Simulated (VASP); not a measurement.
NdAu: single point with r2SCAN

Crystal: NdAu.

```xyz
2
Lattice="3.6590 0.0000 0.0000 0.0000 3.6590 0.0000 0.0000 0.0000 3.6590" Properties=species:S:1:pos:R:3 pbc="T T T"
Au    0.0000    0.0000    0.0000
Nd    1.8295    1.8295    1.8295
```

```json
{
 "Program": "VASP 6.6.1",
 "Task": "single point",
 "Functional": "r2SCAN",
 "Potentials or basis": "VASP PAW PBE potentials, release 64 (Au, Nd)",
 "Cutoff": "900 eV",
 "k mesh": "12 × 12 × 12",
 "Occupations": "methfessel-paxton, width 0.05 eV",
 "Spin": "collinear spin, ferromagnetic start",
 "Starting moments": "[0.0, 3.0] μB"
}
```

```json
{
 "Pressure": "3.6 GPa",
 "Band gap on the k mesh": "none (metal or under the smearing width)",
 "Net moment": "3.96 μB per cell",
 "Site moments": "Au +0.03; Nd +3.22 μB",
 "Valence electrons inside the program's atomic spheres": "Au 9.77; Nd 11.26"
}
```

Levels at points of the mesh, in eV from the Fermi level:
Spin up:
| k point | band 12 | band 13 | band 14 | band 15 | band 16 | band 17 |
| --- | --- | --- | --- | --- | --- | --- |
| (0.00, 0.00, 0.00) | -0.18 | -0.18 | -0.18 | 0.92 | 0.92 | 1.92 |
| (0.50, 0.00, 0.00) | -0.73 | -0.13 | 0.06 | 0.06 | 0.06 | 1.56 |
| (0.50, 0.50, 0.00) | -0.25 | -0.25 | 0.04 | 0.74 | 0.74 | 1.64 |
| (0.50, 0.50, 0.50) | -1.98 | -1.98 | -0.16 | -0.16 | -0.16 | 0.66 |
Spin down:
```
           k point  band 7  band 8  band 9  band 10  band 11  band 12  band 13  band 14
(0.00, 0.00, 0.00)   -5.82   -4.74   -4.74    -4.74     1.81     1.81     3.09     3.09
(0.50, 0.00, 0.00)   -4.79   -4.79   -4.64    -2.95    -2.14     1.06     2.24     2.24
(0.50, 0.50, 0.00)   -5.20   -5.20   -4.11    -3.08     1.31     1.31     2.54     3.43
(0.50, 0.50, 0.50)   -4.90   -4.08   -4.08    -1.48    -1.48    -1.48    -0.92     3.38
```

Run time: 31 min on 1 thread of Intel(R) Xeon(R) Platinum 8259CL CPU @ 2.50GHz (Skylake/Cascade Lake) (shared host), peak memory 0.5 GiB.

Caveat: the magnetic or orbital state may not be the lowest; the PAW data sets were made with another functional, which shifts forces and pressure a little; without U or exact exchange the f levels are misplaced, which can shift volumes. The run has no spin-orbit coupling, so splittings on Au, Nd are missing.
